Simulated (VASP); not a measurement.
# Bi2Se3 (Paraguanajuatite): structure and properties in VASP, part 2 of 3

Aim: relax Bi2Se3 (Paraguanajuatite) with r2SCAN, compute its properties on that cell and hold them against experiment. The start is a cell from a database of measured crystal structures.

VASP 6.6.1; r2SCAN; plane waves and PAW (Bi_d, Se).

So far, gap on the k-mesh (eV): step 2 (relaxing cell and atoms (r2SCAN)) 0.763. The relaxed cell has a = 4.163, c = 29.933 Å (conventional setting).

## (3) Second relaxation

The basis stayed that of the start cell while the cell moved. A rerun from the cell reached resets it; the error of the finite cutoff stays.

Input file INCAR:

```
SYSTEM = Bi2Se3
PREC = Accurate
ENCUT = 400
EDIFF = 1E-06
NELM = 100
ISMEAR = 0
SIGMA = 0.05
LREAL = .FALSE.
ALGO = Normal
METAGGA = R2SCAN
LASPH = .TRUE.
NBANDS = 30
LORBIT = 11
LWAVE = .FALSE.
LCHARG = .FALSE.
KPAR = 4
IBRION = 2
NSW = 60
ISIF = 3
EDIFFG = -0.01
```

Input file POSCAR:

```
Bi2Se3
1.0
    2.0816586532      1.2018461838      9.9775547687
   -2.0816586532      1.2018461838      9.9775547687
    0.0000000000     -2.4036923677      9.9775547687
Bi Se
2 3
Direct
    0.3981350412      0.3981350412      0.3981350412
    0.6018649588      0.6018649588      0.6018649588
    0.0000000000      0.0000000000      0.0000000000
    0.2167256135      0.2167256135      0.2167256135
    0.7832743865      0.7832743865      0.7832743865
```

Input file KPOINTS:

```
Automatic mesh
0
Gamma
6 6 6
0 0 0
```

PAW data sets: Bi_d and Se (PBE family, release 64).

Launch:

```sh
$ mpirun -np 4 vasp_std
```

The program printed:

```text
[banner, memory and clock lines left out]
running    4 mpi-ranks, on    1 nodes
 distrk:  each k-point on    1 cores,    4 groups
 distr:  one band on    1 cores,    1 groups

 POSCAR found type information on POSCAR BiSe
 POSCAR found :  2 types and       5 ions
 [... a notice as in an earlier step ...]

 LDA part: xc-table for (None), standard interpolation
 POSCAR, INCAR and KPOINTS ok, starting setup
 FFT: planning ... GRIDC
 FFT: planning ... GRID_SOFT
 FFT: planning ... GRID
 WAVECAR not read
 entering main loop
       N       E                     dE             d eps       ncg     rms          rms(c)
DAV:   1     0.282324306134E+03    0.28232E+03   -0.20520E+04  1920   0.139E+03
DAV:   2    -0.123844808299E+03   -0.40617E+03   -0.39164E+03  2056   0.383E+02
DAV:   3    -0.171172686430E+03   -0.47328E+02   -0.45079E+02  2532   0.147E+02
DAV:   4    -0.173072956775E+03   -0.19003E+01   -0.18815E+01  2316   0.309E+01
DAV:   5    -0.173130242679E+03   -0.57286E-01   -0.57231E-01  2530   0.519E+00    0.537E+00
DAV:   6    -0.161985106576E+03    0.11145E+02   -0.38345E+00  2368   0.230E+01    0.404E+00
DAV:   7    -0.162029140578E+03   -0.44034E-01   -0.50596E-01  2220   0.378E+00    0.199E+00
DAV:   8    -0.162060736568E+03   -0.31596E-01   -0.75688E-02  2084   0.227E+00    0.686E-01
DAV:   9    -0.162066307682E+03   -0.55711E-02   -0.77856E-03  2506   0.763E-01    0.211E-01
DAV:  10    -0.162066340405E+03   -0.32723E-04   -0.16447E-03  2154   0.322E-01    0.938E-02
DAV:  11    -0.162066689326E+03   -0.34892E-03   -0.42807E-04  2058   0.129E-01    0.508E-02
DAV:  12    -0.162066724354E+03   -0.35028E-04   -0.55600E-05  2842   0.493E-02    0.190E-02
DAV:  13    -0.162066728533E+03   -0.41793E-05   -0.12199E-05  2070   0.368E-02    0.275E-03
DAV:  14    -0.162066728589E+03   -0.56440E-07   -0.76219E-07  1200   0.820E-03
   1 F= -.16206673E+03 E0= -.16206673E+03  d E =-.162067E+03
 curvature:   0.00 expect dE= 0.000E+00 dE for cont linesearch  0.000E+00
 trial: gam= 0.00000 g(F)=  0.394E-05 g(S)=  0.260E-04 ort = 0.000E+00 (trialstep = 0.100E+01)
 search vector abs. value=  0.299E-04
 bond charge predicted
       N       E                     dE             d eps       ncg     rms          rms(c)
DAV:   1    -0.162066834002E+03   -0.10547E-03   -0.50504E-03  2262   0.584E-01    0.515E-02
DAV:   2    -0.162066775721E+03    0.58281E-04   -0.24960E-04  2452   0.169E-01    0.276E-02
DAV:   3    -0.162066753688E+03    0.22033E-04   -0.94462E-05  2552   0.107E-01    0.736E-03
DAV:   4    -0.162066752812E+03    0.87622E-06   -0.96194E-06  2100   0.272E-02
   2 F= -.16206675E+03 E0= -.16206675E+03  d E =-.242224E-04
 ZBRENT: can't locate minimum, use default step
 trial-energy change:   -0.000024  1 .order   -0.000029   -0.000030   -0.000027
 step:   4.0000(harm= 11.6611)  dis= 0.00102  next Energy=  -162.066903 (dE=-0.175E-03)
 reached required accuracy - stopping structural energy minimisation
```

Elapsed: 8.5 min, on 4 MPI ranks of Intel Xeon 6975P-C (Granite Rapids), shared host; peak memory 3.3 GiB; 34 min of CPU time.

Parts of OUTCAR (step 3):

```text
  LATTYP: Found a trigonal (rhomboedric) cell.
 ALAT       =    10.2630081438
 COS(alpha) =     0.9177189773

The static configuration has the point symmetry D_3d.

 Found     32 irreducible k-points:

   dimension x,y,z NGX =    70 NGY =   70 NGZ =   70
   dimension x,y,z NGXF=   140 NGYF=  140 NGZF=  140

   ENCUT  =  400.0 eV  29.40 Ry    5.42 a.u.  16.74 16.74 16.74*2*pi/ulx,y,z

   NELECT =      48.0000    total number of electrons

 E-fermi :   4.1493

 k-point     1 :       0.0000    0.0000    0.0000
  band No.  band energies     occupation
    ...
     20       2.3438      2.00000
     21       2.3438      2.00000
     22       2.8791      2.00000
     23       2.8791      2.00000
     24       3.9464      2.00000
     25       4.7118      0.00000
     26       5.8421      0.00000
     27       5.8421      0.00000
     28       6.5248      0.00000
     29       7.0302      0.00000
    ...

 k-point     2 :       0.1667   -0.0000   -0.0000
  band No.  band energies     occupation
    ...
     20       2.1398      2.00000
     21       2.8060      2.00000
     22       2.8552      2.00000
     23       3.1353      2.00000
     24       3.4373      2.00000
     25       5.6533      0.00000
     26       6.2029      0.00000
     27       6.3768      0.00000
     28       6.6309      0.00000
     29       7.2385      0.00000
    ...

  Total       -0.0081638     -0.0081638      0.0476926      0.0000000     -0.0000000      0.0000000
  in kB       -0.0872967     -0.0872967      0.5099835      0.0000000     -0.0000000      0.0000000
  external PRESSURE =       0.1117967 kB  Pullay stress =       0.0000000 kB

  energy-cutoff  :      400.00
  volume of cell :      149.83
      direct lattice vectors                 reciprocal lattice vectors
     2.081553503  1.201785475  9.982501073     0.240205212  0.138682544  0.033391765
    -2.081553503  1.201785475  9.982501073    -0.240205212  0.138682544  0.033391765
    -0.000000000 -2.403570951  9.982501073     0.000000000 -0.277365087  0.033391765

 POSITION                                       TOTAL-FORCE (eV/Angst)
 -----------------------------------------------------------------------------------
     -0.00000     -0.00000     11.92290        -0.000000     -0.000000      0.000029
     -0.00000     -0.00000     18.02461         0.000000      0.000000     -0.000029
      0.00000      0.00000      0.00000        -0.000000     -0.000000      0.000000
     -0.00000     -0.00000      6.49056        -0.000000     -0.000000      0.008394
     -0.00000     -0.00000     23.45694         0.000000      0.000000     -0.008394
 -----------------------------------------------------------------------------------
    total drift:                               -0.000000      0.000000      0.000000

  FREE ENERGIE OF THE ION-ELECTRON SYSTEM (eV)
  ---------------------------------------------------
  free  energy   TOTEN  =      -162.0667528119 eV

  energy  without entropy=     -162.0667528119  energy(sigma->0) =     -162.06675281

 total charge
# of ion       s       p       d       tot
------------------------------------------
    1        1.594   1.029   9.954  12.577
    2        1.594   1.029   9.954  12.577
    3        1.465   2.381   0.020   3.865
    4        1.482   2.318   0.020   3.821
    5        1.482   2.318   0.020   3.821
--------------------------------------------------
tot          7.617   9.075  19.969  36.660

[... 3 parts as in an earlier step ...]

[... 7 further parts left out ...]
```

Little changed from the start: no atom moved by 0.005 Å and no cell edge by 0.1 %.

Numbers from this step:

```yaml
free_energy_toten: -162.0668 eV
fermi_energy: 4.149 eV
pressure: 0.01118 GPa
scf_cycles_over_all_ionic_steps: 18
gap_on_the_k_mesh: 0.7654 eV
least_direct_gap_on_the_k_mesh: 0.7654 eV
```

It ends with a largest force of 0.008 eV/Å and a pressure of 0.01 GPa. The volume moved by only 0.04 %, so the volume is settled.

## (4) Single point with fields (r2SCAN)

A single point on the relaxed cell gives a clean self-consistent state, with density, ELF and potential written out.

Changes to INCAR since step 3:

```diff
@@ -14,7 +14,5 @@
 LWAVE = .FALSE.
-LCHARG = .FALSE.
-KPAR = 4
-IBRION = 2
-NSW = 60
-ISIF = 3
-EDIFFG = -0.01
+LCHARG = .TRUE.
+ISIF = 2
+LELF = .TRUE.
+LVHAR = .TRUE.
```

Input file POSCAR:

```
Bi2Se3
1.0
    2.0815535032      1.2017854754      9.9825010735
   -2.0815535032      1.2017854754      9.9825010735
    0.0000000000     -2.4035709509      9.9825010735
Bi Se
2 3
Direct
    0.3981265378      0.3981265378      0.3981265378
    0.6018734622      0.6018734622      0.6018734622
    0.0000000000      0.0000000000      0.0000000000
    0.2167314190      0.2167314190      0.2167314190
    0.7832685810      0.7832685810      0.7832685810
```

KPOINTS is that of step 3.

Launch:

```sh
$ mpirun -np 4 vasp_std
```

The program printed:

```text
[banner, memory and clock lines left out]
running    4 mpi-ranks, on    1 nodes
 distrk:  each k-point on    4 cores,    1 groups
 distr:  one band on    1 cores,    4 groups

 POSCAR found type information on POSCAR BiSe
 POSCAR found :  2 types and       5 ions
 [... a notice as in an earlier step ...]

 LDA part: xc-table for (None), standard interpolation
|                                                                             |
|           W    W    AA    RRRRR   N    N  II  N    N   GGGG   !!!           |
|           W    W   A  A   R    R  NN   N  II  NN   N  G    G  !!!           |
|           W    W  A    A  R    R  N N  N  II  N N  N  G       !!!           |
|           W WW W  AAAAAA  RRRRR   N  N N  II  N  N N  G  GGG   !            |
|           WW  WW  A    A  R   R   N   NN  II  N   NN  G    G                |
|           W    W  A    A  R    R  N    N  II  N    N   GGGG   !!!           |
|                                                                             |
|     The number of bands has been changed from the values supplied in        |
|     The orbitals not found in the WAVECAR file will be initialized with     |
|     random numbers, which is usually adequate. For correlated               |
|     calculations, however, you should redo the groundstate calculation.     |
|     I found NBANDS = 30. Now, NBANDS = 32.                                  |
|                                                                             |

 POSCAR, INCAR and KPOINTS ok, starting setup
 FFT: planning ... GRIDC
 FFT: planning ... GRID_SOFT
 FFT: planning ... GRID
 WAVECAR not read
 entering main loop
       N       E                     dE             d eps       ncg     rms          rms(c)
DAV:   1     0.284530951495E+03    0.28453E+03   -0.20234E+04  2048   0.131E+03
DAV:   2    -0.125202992876E+03   -0.40973E+03   -0.39075E+03  2216   0.371E+02
DAV:   3    -0.171343890566E+03   -0.46141E+02   -0.44473E+02  2712   0.140E+02
DAV:   4    -0.173081042225E+03   -0.17372E+01   -0.17333E+01  2360   0.300E+01
DAV:   5    -0.173131138544E+03   -0.50096E-01   -0.50092E-01  2848   0.480E+00    0.536E+00
DAV:   6    -0.161984965944E+03    0.11146E+02   -0.36433E+00  2616   0.216E+01    0.404E+00
DAV:   7    -0.162029028031E+03   -0.44062E-01   -0.49650E-01  2336   0.356E+00    0.199E+00
DAV:   8    -0.162060749835E+03   -0.31722E-01   -0.75789E-02  2408   0.213E+00    0.683E-01
DAV:   9    -0.162066369227E+03   -0.56194E-02   -0.72453E-03  2824   0.700E-01    0.210E-01
DAV:  10    -0.162066395165E+03   -0.25937E-04   -0.15502E-03  2344   0.303E-01    0.924E-02
DAV:  11    -0.162066740566E+03   -0.34540E-03   -0.42151E-04  2208   0.119E-01    0.507E-02
DAV:  12    -0.162066782613E+03   -0.42046E-04   -0.63034E-05  2976   0.473E-02    0.185E-02
DAV:  13    -0.162066786015E+03   -0.34022E-05   -0.12554E-05  2280   0.350E-02    0.324E-03
DAV:  14    -0.162066786123E+03   -0.10827E-06   -0.65371E-07  1336   0.724E-03
   1 F= -.16206679E+03 E0= -.16206679E+03  d E =-.753221E-18
```

The job ended after 6.5 min (4 MPI ranks; peak memory 1.4 GiB).

From OUTCAR (step 4):

```text
  LATTYP: Found a trigonal (rhomboedric) cell.
 ALAT       =    10.2677885154
 COS(alpha) =     0.9178038791

The static configuration has the point symmetry D_3d.

 Found     32 irreducible k-points:

   k-points           NKPTS =     32   k-points in BZ     NKDIM =     32   number of bands    NBANDS=     32

   NELECT =      48.0000    total number of electrons

 E-fermi :   4.2327

 k-point     1 :       0.0000    0.0000    0.0000
  band No.  band energies     occupation
    ...
     20       2.3438      2.00000
     21       2.3438      2.00000
     22       2.8793      2.00000
     23       2.8793      2.00000
     24       3.9464      2.00000
     25       4.7119      0.00000
     26       5.8422      0.00000
     27       5.8422      0.00000
     28       6.5249      0.00000
     29       7.0303      0.00000
    ...

 k-point     2 :       0.1667   -0.0000    0.0000
  band No.  band energies     occupation
    ...
     20       2.1398      2.00000
     21       2.8061      2.00000
     22       2.8554      2.00000
     23       3.1354      2.00000
     24       3.4374      2.00000
     25       5.6534      0.00000
     26       6.2030      0.00000
     27       6.3769      0.00000
     28       6.6309      0.00000
     29       7.2386      0.00000
    ...

  Total       -0.0185549     -0.0185549      0.0200894      0.0000000     -0.0000000      0.0000000
  in kB       -0.1984107     -0.1984107      0.2148188      0.0000000     -0.0000000      0.0000000
  external PRESSURE =      -0.0606676 kB  Pullay stress =       0.0000000 kB

  energy-cutoff  :      400.00
  volume of cell :      149.83
      direct lattice vectors                 reciprocal lattice vectors
     2.081553503  1.201785475  9.982501073     0.240205212  0.138682544  0.033391765
    -2.081553503  1.201785475  9.982501073    -0.240205212  0.138682544  0.033391765
     0.000000000 -2.403570951  9.982501073     0.000000000 -0.277365087  0.033391765

 POSITION                                       TOTAL-FORCE (eV/Angst)
 -----------------------------------------------------------------------------------
      0.00000     -0.00000     11.92290         0.000000      0.000000     -0.002967
      0.00000     -0.00000     18.02461         0.000000     -0.000000      0.002967
      0.00000      0.00000      0.00000        -0.000000      0.000000      0.000000
      0.00000     -0.00000      6.49056         0.000000     -0.000000      0.008566
      0.00000     -0.00000     23.45694         0.000000      0.000000     -0.008566
 -----------------------------------------------------------------------------------
    total drift:                               -0.000000     -0.000000      0.000000

  FREE ENERGIE OF THE ION-ELECTRON SYSTEM (eV)
  ---------------------------------------------------
  free  energy   TOTEN  =      -162.0667861232 eV

  energy  without entropy=     -162.0667861232  energy(sigma->0) =     -162.06678612

[... 5 parts as in an earlier step ...]

[... 6 further parts left out ...]
```

Numbers from this step:

```yaml
scf_cycles: 14
bands: 32
fermi_energy: 4.233 eV
pressure: -0.006067 GPa
gap_on_the_k_mesh: 0.7655 eV
least_direct_gap_on_the_k_mesh: 0.7655 eV
```

Valence electrons inside each PAW sphere by angular momentum. Sphere charges, by row:

```tsv
atom	s (e)	p (e)	d (e)	tot (e)
Bi1	1.594	1.029	9.954	12.58
Bi2	1.594	1.029	9.954	12.58
Se3	1.465	2.381	0.02	3.865
Se4	1.482	2.318	0.02	3.821
Se5	1.482	2.318	0.02	3.821
```

ELF in the ac plane of the cell as run, not the conventional one, at fractional y = 0.000, with atoms of Se within 0.2 Å of it. It is the smooth field of the valence electrons, not physical close to the nuclei.

Values, 13 rows by 16 columns, each cell a mean:
```
0.62 0.72 0.74 0.27 0.08 0.30 0.58 0.58 0.26 0.11 0.22 0.17 0.06 0.07 0.43 0.77
0.73 0.79 0.83 0.75 0.26 0.12 0.42 0.73 0.79 0.56 0.15 0.04 0.04 0.03 0.05 0.31
0.17 0.58 0.82 0.86 0.69 0.22 0.16 0.48 0.79 0.86 0.78 0.33 0.03 0.02 0.04 0.04
0.12 0.10 0.34 0.67 0.77 0.54 0.18 0.21 0.49 0.80 0.87 0.85 0.47 0.05 0.07 0.15
0.44 0.32 0.14 0.16 0.36 0.49 0.28 0.14 0.24 0.45 0.77 0.87 0.86 0.52 0.07 0.25
0.49 0.68 0.56 0.29 0.17 0.16 0.15 0.09 0.12 0.23 0.38 0.70 0.84 0.84 0.48 0.10
0.14 0.64 0.81 0.74 0.45 0.24 0.16 0.07 0.05 0.10 0.19 0.28 0.55 0.76 0.76 0.38
0.23 0.18 0.72 0.86 0.82 0.58 0.30 0.19 0.10 0.17 0.22 0.17 0.17 0.35 0.59 0.60
0.32 0.09 0.19 0.74 0.88 0.85 0.67 0.33 0.18 0.19 0.50 0.56 0.32 0.13 0.16 0.33
0.10 0.08 0.03 0.16 0.69 0.87 0.86 0.70 0.33 0.16 0.33 0.74 0.80 0.60 0.24 0.07
0.09 0.03 0.03 0.02 0.09 0.51 0.83 0.84 0.68 0.29 0.12 0.44 0.83 0.85 0.78 0.44
0.60 0.16 0.03 0.04 0.07 0.06 0.25 0.65 0.76 0.60 0.23 0.10 0.50 0.82 0.76 0.79
0.69 0.70 0.24 0.05 0.13 0.29 0.24 0.11 0.34 0.55 0.42 0.14 0.09 0.49 0.79 0.59
```
Columns run along a (10.3 Å), rows up along c (10.3 Å). Atoms in or near the plane, at fractional coordinates: Se at (0.00, 0.00).

Valence density in the ac plane of the cell as run, not the conventional one, at fractional y = 0.000, with atoms of Se within 0.2 Å of it. It is the smooth field of the valence electrons, not physical close to the nuclei.

Values in e/Å³, 13 rows by 16 columns, each cell a mean:
```
0.32 0.55 0.46 0.11 0.05 0.08 0.14 0.14 0.08 0.05 0.05 0.05 0.04 0.04 0.17 0.56
0.45 0.70 0.80 0.44 0.12 0.07 0.14 0.28 0.31 0.16 0.05 0.03 0.03 0.03 0.04 0.11
0.08 0.27 0.60 0.65 0.31 0.11 0.10 0.20 0.45 0.55 0.30 0.08 0.02 0.02 0.03 0.04
0.05 0.06 0.14 0.30 0.33 0.19 0.10 0.13 0.26 0.57 0.72 0.43 0.11 0.03 0.03 0.05
0.10 0.10 0.08 0.10 0.14 0.15 0.10 0.09 0.14 0.26 0.55 0.74 0.48 0.13 0.04 0.06
0.11 0.20 0.20 0.14 0.11 0.09 0.08 0.06 0.08 0.13 0.22 0.42 0.60 0.41 0.13 0.05
0.06 0.18 0.38 0.39 0.23 0.15 0.10 0.06 0.05 0.07 0.11 0.16 0.26 0.36 0.26 0.10
0.06 0.06 0.24 0.58 0.60 0.34 0.18 0.11 0.07 0.08 0.09 0.10 0.11 0.14 0.18 0.14
0.07 0.04 0.05 0.25 0.65 0.72 0.42 0.19 0.11 0.10 0.15 0.19 0.14 0.09 0.08 0.09
0.04 0.04 0.02 0.04 0.21 0.57 0.68 0.40 0.17 0.10 0.14 0.30 0.42 0.28 0.11 0.05
0.05 0.03 0.03 0.02 0.03 0.13 0.38 0.50 0.30 0.13 0.09 0.18 0.54 0.76 0.53 0.18
0.29 0.07 0.03 0.03 0.03 0.03 0.07 0.19 0.27 0.19 0.09 0.07 0.22 0.67 0.69 0.64
0.47 0.40 0.09 0.04 0.05 0.06 0.06 0.05 0.09 0.12 0.10 0.06 0.06 0.21 0.61 0.23
```
Columns run along a (10.3 Å), rows up along c (10.3 Å). Atoms in or near the plane, at fractional coordinates: Se at (0.00, 0.00).

Electrostatic potential energy in the ac plane of the cell as run, not the conventional one, at fractional y = 0.000, with atoms of Se within 0.2 Å of it. With pseudopotentials it is smooth inside the atoms' cores, unlike the true potential.

Values in eV, 13 rows by 16 columns, each cell a mean:
```
-30 -34 -10   2   3   3   3   3   4   5   4   4   4   3   1 -18
-10 -33 -35  -7   2   2   2   0  -1   3   5   5   4   4   3   2
  3  -1 -16 -16  -1   2   1   1  -4 -10  -1   4   5   5   4   3
  3   3   2   0  -1   2   2   0   0  -9 -22  -6   4   5   5   4
  3   3   2   2   2   3   3   1   0  -1  -9 -23  -8   3   5   4
  3   1   1   1   1   2   3   3   2  -1  -1  -4 -11  -3   3   5
  5   2  -3  -2   0   0   1   3   3   2   0   0   0  -2   0   4
  4   5   1 -11 -12  -2  -1   0   3   3   3   1   1   2   2   3
  4   5   5   0 -18 -20  -3   0   0   2   3   2   2   2   3   3
  4   4   5   5   2 -13 -18  -3   1   1   2   0  -3   0   2   3
  3   4   4   5   5   3  -3  -6  -1   2   2   1  -9 -28 -13   1
 -2   3   3   4   5   5   4   2   0   2   3   3   1 -22 -38 -27
-29  -7   3   3   4   4   4   5   4   3   3   3   3   0 -23 -29
```
Columns run along a (10.3 Å; values clipped at the 3rd and 97th percentile), rows up along c (10.3 Å). Atoms in or near the plane, at fractional coordinates: Se at (0.00, 0.00).

In this run the pressure is -0.01 GPa, small enough to go on.

(Continued in part 3 of 3.)

[Lines on the potential files, build, host, timing and source positions are cut from VASP's logs without a mark.]

[Logs are printed without paths, hosts, clocks, repeated set-up lines and the standing remarks that a program may print on its own settings, such as how far it seeks lower states.]

[Hosts, paths, dates, database ids (printed as entryN), source tags and the programs' standing remarks are cut or masked in the printed files.]

[A measured line is paired with the nearest computed mode of its activity, which favours agreement.]

[In band tables of VASP the shares of atoms and orbitals are scaled to a sum of 1 inside the atoms' spheres.]
